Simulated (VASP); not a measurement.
# SiO2 (P4_2/mnm) in VASP: a series of runs, part 2 of 2

VASP 6.6.1. Earlier steps stand in the parts before.

**3. Single point, PBE (uniaxial z strain -2.0%)**

INCAR

```
SYSTEM = SiO2
ALGO = Normal ; EDIFF = 1E-6
ENCUT = 520 ; GGA = PE
ISIF = 2 ; ISMEAR = 0
LASPH = .True. ; LCHARG = .False.
LREAL = .False. ; LUSENCCL = .False.
LWAVE = .False. ; NBANDS = 25
NELM = 80 ; PREC = Accurate
SIGMA = 0.01
```

KPOINTS

```
k-points
0
Gamma
  4 4 6
  0 0 0
```

POSCAR

```
SiO2
1.0
    4.1773000000      0.0000000000      0.0000000000
    0.0000000000      4.1773000000      0.0000000000
    0.0000000000      0.0000000000      2.6118960000
Si O
2 4
Direct
    0.0000000000      0.0000000000      0.0000000000
    0.5000000000      0.5000000000      0.5000000000
    0.3052907129      0.3052907129      0.0000000000
    0.1947092871      0.8052907129      0.5000000000
    0.6947092871      0.6947092871      0.0000000000
    0.8052907129      0.1947092871      0.5000000000
```

Potentials or basis: VASP PAW PBE potentials, release 64 (Si, O).

The run is started by

```sh
$ cat potpaw_PBE.64/Si/POTCAR potpaw_PBE.64/O/POTCAR > POTCAR
$ mpirun -np 1 vasp_std > vasp.out
```

OUTCAR:

```text
SYSTEM = SiO2
   EDIFF = 1E-6
   ENCUT = 520
   GGA = PE
   ISIF = 2
   ISMEAR = 0
   LASPH = .True.
   LREAL = .False.
   NELM = 80
   PREC = Accurate

 ion  position               nearest neighbor table
   1  0.000  0.000  0.000-   4 1.74   6 1.74   4 1.74   6 1.74   5 1.80   3 1.80
   2  0.500  0.500  0.500-   3 1.74   5 1.74   3 1.74   5 1.74   4 1.80   6 1.80
   3  0.305  0.305  0.000-   2 1.74   2 1.74   1 1.80
   4  0.195  0.805  0.500-   1 1.74   1 1.74   2 1.80
   5  0.695  0.695  0.000-   2 1.74   2 1.74   1 1.80
   6  0.805  0.195  0.500-   1 1.74   1 1.74   2 1.80

  LATTYP: Found a simple tetragonal cell.
 ALAT       =     4.1773000000
 C/A-ratio  =     0.6252593781

  Lattice vectors:

 A1 = (   4.1773000000,   0.0000000000,   0.0000000000)
 A2 = (   0.0000000000,   4.1773000000,   0.0000000000)
 A3 = (   0.0000000000,   0.0000000000,   2.6118960000)

Analysis of symmetry for initial positions (statically):
=====================================================================
 Subroutine PRICEL returns:
 Original cell was already a primitive cell.

 Routine SETGRP: Setting up the symmetry group for a
 simple tetragonal supercell.

 Subroutine GETGRP returns: Found 16 space group operations
 (whereof  8 operations were pure point group operations)
 out of a pool of 16 trial point group operations.

The static configuration has the point symmetry D_2h.
 The point group associated with its full space group is D_4h.

Analysis of symmetry for dynamics (positions and initial velocities):
=====================================================================
 Subroutine PRICEL returns:
 Original cell was already a primitive cell.

 Routine SETGRP: Setting up the symmetry group for a
 simple tetragonal supercell.
[... 130 lines left out ...]
   IALGO  =     38    algorithm
   IMIX   =      4    mixing-type and parameters
     AMIX     =   0.40;   BMIX     =  1.00
     AMIX_MAG =   1.60;   BMIX_MAG =  1.00
  volume/ion in A,a.u.               =       7.60        51.26
  Fermi-wavevector in a.u.,A,eV,Ry     =   1.455043  2.749632 28.805566  2.117149
  Thomas-Fermi vector in A             =   2.572123
   LORBIT       =      0    0 simple, 1 ext, 2 COOP (PROOUT), +10 PAW based schemes
   GGA     = PE    functional components
   LHFCALC =     F    Hartree Fock is set to
   AEXX    =    0.0000 exact exchange contribution
   IVDW    =     0    specifies the selected vdW correction
   LEPSILON=     F    determine dielectric tensor
   LRPA    =     F    only Hartree local field effects (RPA)
 non-spin polarized calculation
 Gauss-broadening in eV      SIGMA  =   0.01
  energy-cutoff  :      520.00
  volume of cell :       45.58
 maximum number of plane-waves:      1240
 NGX is ok and might be reduce to    32
   NGX = 15   NGY = 15   NGZ =  9

 number of electron      32.0000001 magnetization

 Free energy of the ion-electron system (eV)
  ---------------------------------------------------
  ext. energy  EPLUGINS =         0.00000000
  ---------------------------------------------------
  free energy    TOTEN  =       -46.13171699 eV

  energy without entropy =      -46.13171699  energy(sigma->0) =      -46.13171699

 E-fermi :   8.5922     XC(G=0): -12.3766

 val. band max:        8.5187538367   @ k =   0.0000   0.0000   0.0000
 cond. band min:      14.5503564085   @ k =   0.0000   0.0000   0.0000
 fundamental gap:      6.0316025718
 Fermi energy:         8.5921881898

 k-point     1 :       0.0000    0.0000    0.0000
  band No.  band energies     occupation
      1     -14.3041      2.00000
      2     -10.6187      2.00000
      3     -10.6187      2.00000
      4     -10.3724      2.00000
      5      -2.5452      2.00000
      6       1.8348      2.00000
[... 661 lines left out ...]
     24      22.5607      0.00000
     25      24.5745      0.00000

------------------------ aborting loop because EDIFF is reached ----------------------------------------

  FORCE on cell =-STRESS in cart. coord.  units (eV):
  Direction    XX          YY          ZZ          XY          YZ          ZX
  --------------------------------------------------------------------------------------
  -------------------------------------------------------------------------------------
  Total        4.1471918      4.1471918      8.2926181      0.0000000      0.0000000      0.0000000
  in kB      145.7865597    145.7865597    291.5110578      0.0000000      0.0000000      0.0000000
  external PRESSURE =     194.3613924 kB  Pullay stress =       0.0000000 kB

 VOLUME and BASIS-vectors are now :
 -----------------------------------------------------------------------------
  energy-cutoff  :      520.00
  volume of cell :       45.58
      direct lattice vectors                 reciprocal lattice vectors
     4.177300000  0.000000000  0.000000000     0.239389079  0.000000000  0.000000000
     0.000000000  4.177300000  0.000000000     0.000000000  0.239389079  0.000000000
     0.000000000  0.000000000  2.611896000     0.000000000  0.000000000  0.382863636

 POSITION                                       TOTAL-FORCE (eV/Angst)
 -----------------------------------------------------------------------------------
      0.00000      0.00000      0.00000         0.000000      0.000000     -0.000000
      2.08865      2.08865      1.30595         0.000000      0.000000     -0.000000
      1.27529      1.27529      0.00000        -0.016747     -0.016747     -0.000000
      0.81336      3.36394      1.30595         0.016747     -0.016747     -0.000000
      2.90201      2.90201      0.00000         0.016747      0.016747      0.000000
      3.36394      0.81336      1.30595        -0.016747      0.016747      0.000000
 -----------------------------------------------------------------------------------
    total drift:                                0.000000      0.000000     -0.000000

  FREE ENERGIE OF THE ION-ELECTRON SYSTEM (eV)
  ---------------------------------------------------
  free  energy   TOTEN  =       -46.1317169877 eV

  energy  without entropy=      -46.1317169877  energy(sigma->0) =      -46.13171699
```

OSZICAR:

```text
N       E                     dE             d eps       ncg     rms          rms(c)
DAV:   1     0.136462719167E+03    0.13646E+03   -0.17603E+04  1208   0.123E+03
DAV:   2    -0.438415427912E+02   -0.18030E+03   -0.17382E+03  1487   0.283E+02
DAV:   3    -0.507682008452E+02   -0.69267E+01   -0.68979E+01  1591   0.527E+01
DAV:   4    -0.508145150908E+02   -0.46314E-01   -0.46301E-01  1412   0.494E+00
DAV:   5    -0.508148632718E+02   -0.34818E-03   -0.34811E-03  1614   0.411E-01    0.181E+01
DAV:   6    -0.460778164174E+02    0.47370E+01   -0.13177E+01  1562   0.245E+01    0.843E+00
DAV:   7    -0.461112990330E+02   -0.33483E-01   -0.81612E-01  1488   0.531E+00    0.301E+00
DAV:   8    -0.461252142017E+02   -0.13915E-01   -0.27205E-02  1533   0.142E+00    0.110E+00
DAV:   9    -0.461315346960E+02   -0.63205E-02   -0.98248E-03  1475   0.831E-01    0.268E-01
DAV:  10    -0.461317232691E+02   -0.18857E-03   -0.35687E-04  1534   0.140E-01    0.378E-02
DAV:  11    -0.461317159892E+02    0.72799E-05   -0.55594E-05  1501   0.547E-02    0.899E-03
DAV:  12    -0.461317169877E+02   -0.99854E-06   -0.40317E-06  1494   0.153E-02
   1 F= -.46131717E+02 E0= -.46131717E+02  d E =-.223548E-27
```

stdout:

```text
Offloading initialized ...    1 GPUs detected
 POSCAR found type information on POSCAR SiO
 POSCAR found :  2 types and       6 ions
 scaLAPACK will be used selectively (only on CPU)
 LDA part: xc-table for (Slater+PW92), standard interpolation
 POSCAR, INCAR and KPOINTS ok, starting setup
 FFT: planning ... GRIDC
 FFT: planning ... GRID_SOFT
 FFT: planning ... GRID
 WAVECAR not read
 entering main loop
```

It took 16 s on 1 × NVIDIA H100 80GB with 1 thread of AMD EPYC 7R13 (Zen 3), shared host; peak memory 1.2 GiB.

What came out:

- Free energy: -46.1317 eV
- Pressure: 19.4 GPa
- Largest force: 0.024 eV/Å
- Band gap on the k mesh: 6.03 eV

Forces on the atoms (eV/Å):
```
Si   0.000  0.000  0.000
Si   0.000  0.000  0.000
O   -0.017 -0.017  0.000
O    0.017 -0.017  0.000
O    0.017  0.017  0.000
O   -0.017  0.017  0.000
```

Stress tensor (GPa, compression positive):
```
14.58  0.00  0.00
 0.00 14.58  0.00
 0.00  0.00 29.15
```

Caveat: the cell differs from its parent crystal (uniaxial z strain -2.0%); the stress differs along the axes, from 15 to 29 GPa.

**4. Single point, PBE**

This run uses another cell than the first one, of 7.75 Å³/atom.

INCAR

```
SYSTEM = SiO2
  PREC = Accurate
  ENCUT = 520
  EDIFF = 1E-7
  ISMEAR = 0
  SIGMA = 0.01
  LREAL = .False.
  LASPH = .True.
  NELM = 60
  ALGO = Normal
  ISIF = 2
  LWAVE = .False.
  LCHARG = .False.
  GGA = PE
  NBANDS = 25
  LUSENCCL = .False.
```

KPOINTS

```
Automatic mesh
0
Gamma
  4 4 6
  0 0 0
```

POSCAR

```
SiO2
1.0
    4.1773000000      0.0000000000      0.0000000000
    0.0000000000      4.1773000000      0.0000000000
    0.0000000000      0.0000000000      2.6652000000
Si O
2 4
Direct
    0.0000000000      0.0000000000      0.0000000000
    0.5000000000      0.5000000000      0.5000000000
    0.3054891560      0.3054891560      0.0000000000
    0.1945108440      0.8054891560      0.5000000000
    0.6945108440      0.6945108440      0.0000000000
    0.8054891560      0.1945108440      0.5000000000
```

The run is started by

```sh
$ cat potpaw_PBE.64/Si/POTCAR potpaw_PBE.64/O/POTCAR > POTCAR
$ mpirun -np 1 vasp_std > vasp.out
```

Wall time 19 s (1 × NVIDIA H100 80GB with 1 thread of AMD EPYC 7R13 (Zen 3), shared host); peak memory 1.2 GiB.

It converged, with:

```
Free energy            : -46.2541 eV
Pressure               : 11.2 GPa
Largest force          : 0.017 eV/Å
Band gap on the k mesh : 5.61 eV
```

Forces on the atoms (eV/Å):
```
Si   0.000  0.000  0.000
Si   0.000  0.000  0.000
O   -0.012 -0.012  0.000
O    0.012 -0.012  0.000
O    0.012  0.012  0.000
O   -0.012  0.012  0.000
```

Stress tensor (GPa, compression positive):
```
10.35  0.00  0.00
 0.00 10.35  0.00
 0.00  0.00 12.78
```

Levels at points of the mesh, in eV from the valence-band top:
```tsv
k point	band 13	band 14	band 15	band 16	band 17	band 18	band 19	band 20
(0.00, 0.00, 0.00)	-2.50	-0.89	-0.89	0.00	5.61	6.73	8.51	8.51
(0.50, 0.00, 0.00)	-2.68	-2.68	-1.07	-1.07	7.76	7.76	9.10	9.10
(0.50, 0.50, 0.00)	-2.70	-2.70	-2.29	-2.29	7.46	7.46	10.09	10.09
(0.00, 0.00, 0.50)	-3.09	-3.09	-2.68	-2.68	9.10	9.10	12.65	12.65
(0.50, 0.00, 0.50)	-2.29	-2.29	-1.77	-1.77	8.77	8.77	9.87	9.87
(0.50, 0.50, 0.50)	-1.76	-1.76	-1.57	-1.57	7.15	7.15	11.06	11.06
```

Caveat: the cell stands under pressure. Expect the measured gap to be larger: semilocal functionals such as PBE lack the derivative discontinuity.

**5. Single point, PBE (strain +1.5%)**

INCAR

```
SYSTEM = SiO2
  PREC = Accurate
  ENCUT = 520
  EDIFF = 1E-6
  ISMEAR = 0
  SIGMA = 0.01
  LREAL = .FALSE.
  LASPH = .TRUE.
  NELM = 80
  ALGO = Normal
  ISIF = 2
  LWAVE = .FALSE.
  LCHARG = .FALSE.
  GGA = PE
  NBANDS = 25
  LUSENCCL = .FALSE.
```

KPOINTS

```
Automatic mesh
0
G
  4 4 6
  0 0 0
```

POSCAR

```
SiO2
1.0
    4.2399595000      0.0000000000      0.0000000000
    0.0000000000      4.2399595000      0.0000000000
    0.0000000000      0.0000000000      2.7051780000
Si O
2 4
Direct
    0.0000000000      0.0000000000      0.0000000000
    0.5000000000      0.5000000000      0.5000000000
    0.3070901299      0.3070901299      0.0000000000
    0.1929098701      0.8070901299      0.5000000000
    0.6929098701      0.6929098701      0.0000000000
    0.8070901299      0.1929098701      0.5000000000
```

The run is started by

```sh
$ cat potpaw_PBE.64/Si/POTCAR potpaw_PBE.64/O/POTCAR > POTCAR
$ mpirun -np 1 vasp_std > vasp.out
```

It took 17 s on 1 × NVIDIA H100 80GB with 1 thread of AMD EPYC 7R13 (Zen 3), shared host; peak memory 1.2 GiB.

Results (log left out):

| Property | Result |
| --- | --- |
| Free energy | -46.3143 eV |
| Pressure | -2.2 GPa |
| Largest force | 0.019 eV/Å |
| Band gap on the k mesh | 4.89 eV |

Forces in eV/Å, atoms in the order of the input:
```
Si   0.000  0.000  0.000
Si   0.000  0.000  0.000
O   -0.014 -0.014  0.000
O    0.014 -0.014  0.000
O    0.014  0.014  0.000
O   -0.014  0.014  0.000
```

Stress tensor (GPa, compression positive):
```
-1.53  0.00  0.00
 0.00 -1.53  0.00
 0.00  0.00 -3.48
```

Levels at points of the mesh, in eV from the valence-band top:
```
           k point  band 13  band 14  band 15  band 16  band 17  band 18  band 19  band 20
(0.00, 0.00, 0.00)    -2.52    -0.84    -0.84     0.00     4.89     6.50     8.17     8.17
(0.50, 0.00, 0.00)    -2.62    -2.62    -1.03    -1.03     7.16     7.16     8.77     8.77
(0.50, 0.50, 0.00)    -2.52    -2.52    -2.13    -2.13     6.88     6.88     9.66     9.66
(0.00, 0.00, 0.50)    -2.85    -2.85    -2.54    -2.54     8.54     8.54    12.14    12.14
(0.50, 0.00, 0.50)    -2.18    -2.18    -1.65    -1.65     8.36     8.36     9.39     9.39
(0.50, 0.50, 0.50)    -1.71    -1.71    -1.45    -1.45     6.74     6.74    10.64    10.64
```

Caveat: the cell differs from its parent crystal (strain +1.5%).

**6. The runs side by side**

| cell | gap on the mesh (eV) | pressure (GPa) | largest force (eV/Å) |
| --- | --- | --- | --- |
| a = 4.094, b = 4.094, c = 2.612 Å, 6 atoms, atomic positions A | 6.66 | 33.8 | 0.02 |
| a = 4.177, b = 4.177, c = 2.612 Å, 6 atoms, atomic positions B | 6.03 | 19.4 | 0.02 |
| a = 4.177, b = 4.177, c = 2.665 Å, 6 atoms, atomic positions C | 5.61 | 11.2 | 0.02 |
| a = 4.240, b = 4.240, c = 2.705 Å, 6 atoms, atomic positions D | 4.89 | -2.2 | 0.02 |

Alike in all rows: task single point; level PBE; potentials or basis VASP PAW PBE potentials, release 64 (Si, O); no spin polarisation; k mesh 4 × 4 × 6; cutoff (eV) 520; smearing gaussian 0.01 eV.

Caveats: the stress differs along the axes, from 31 to 39 GPa (at least some runs); the stress differs along the axes, from 15 to 29 GPa (at least some runs); the cell stands under pressure (at least some runs).

Total energies depend on the potentials used, so only differences within one code and one set of settings carry meaning.
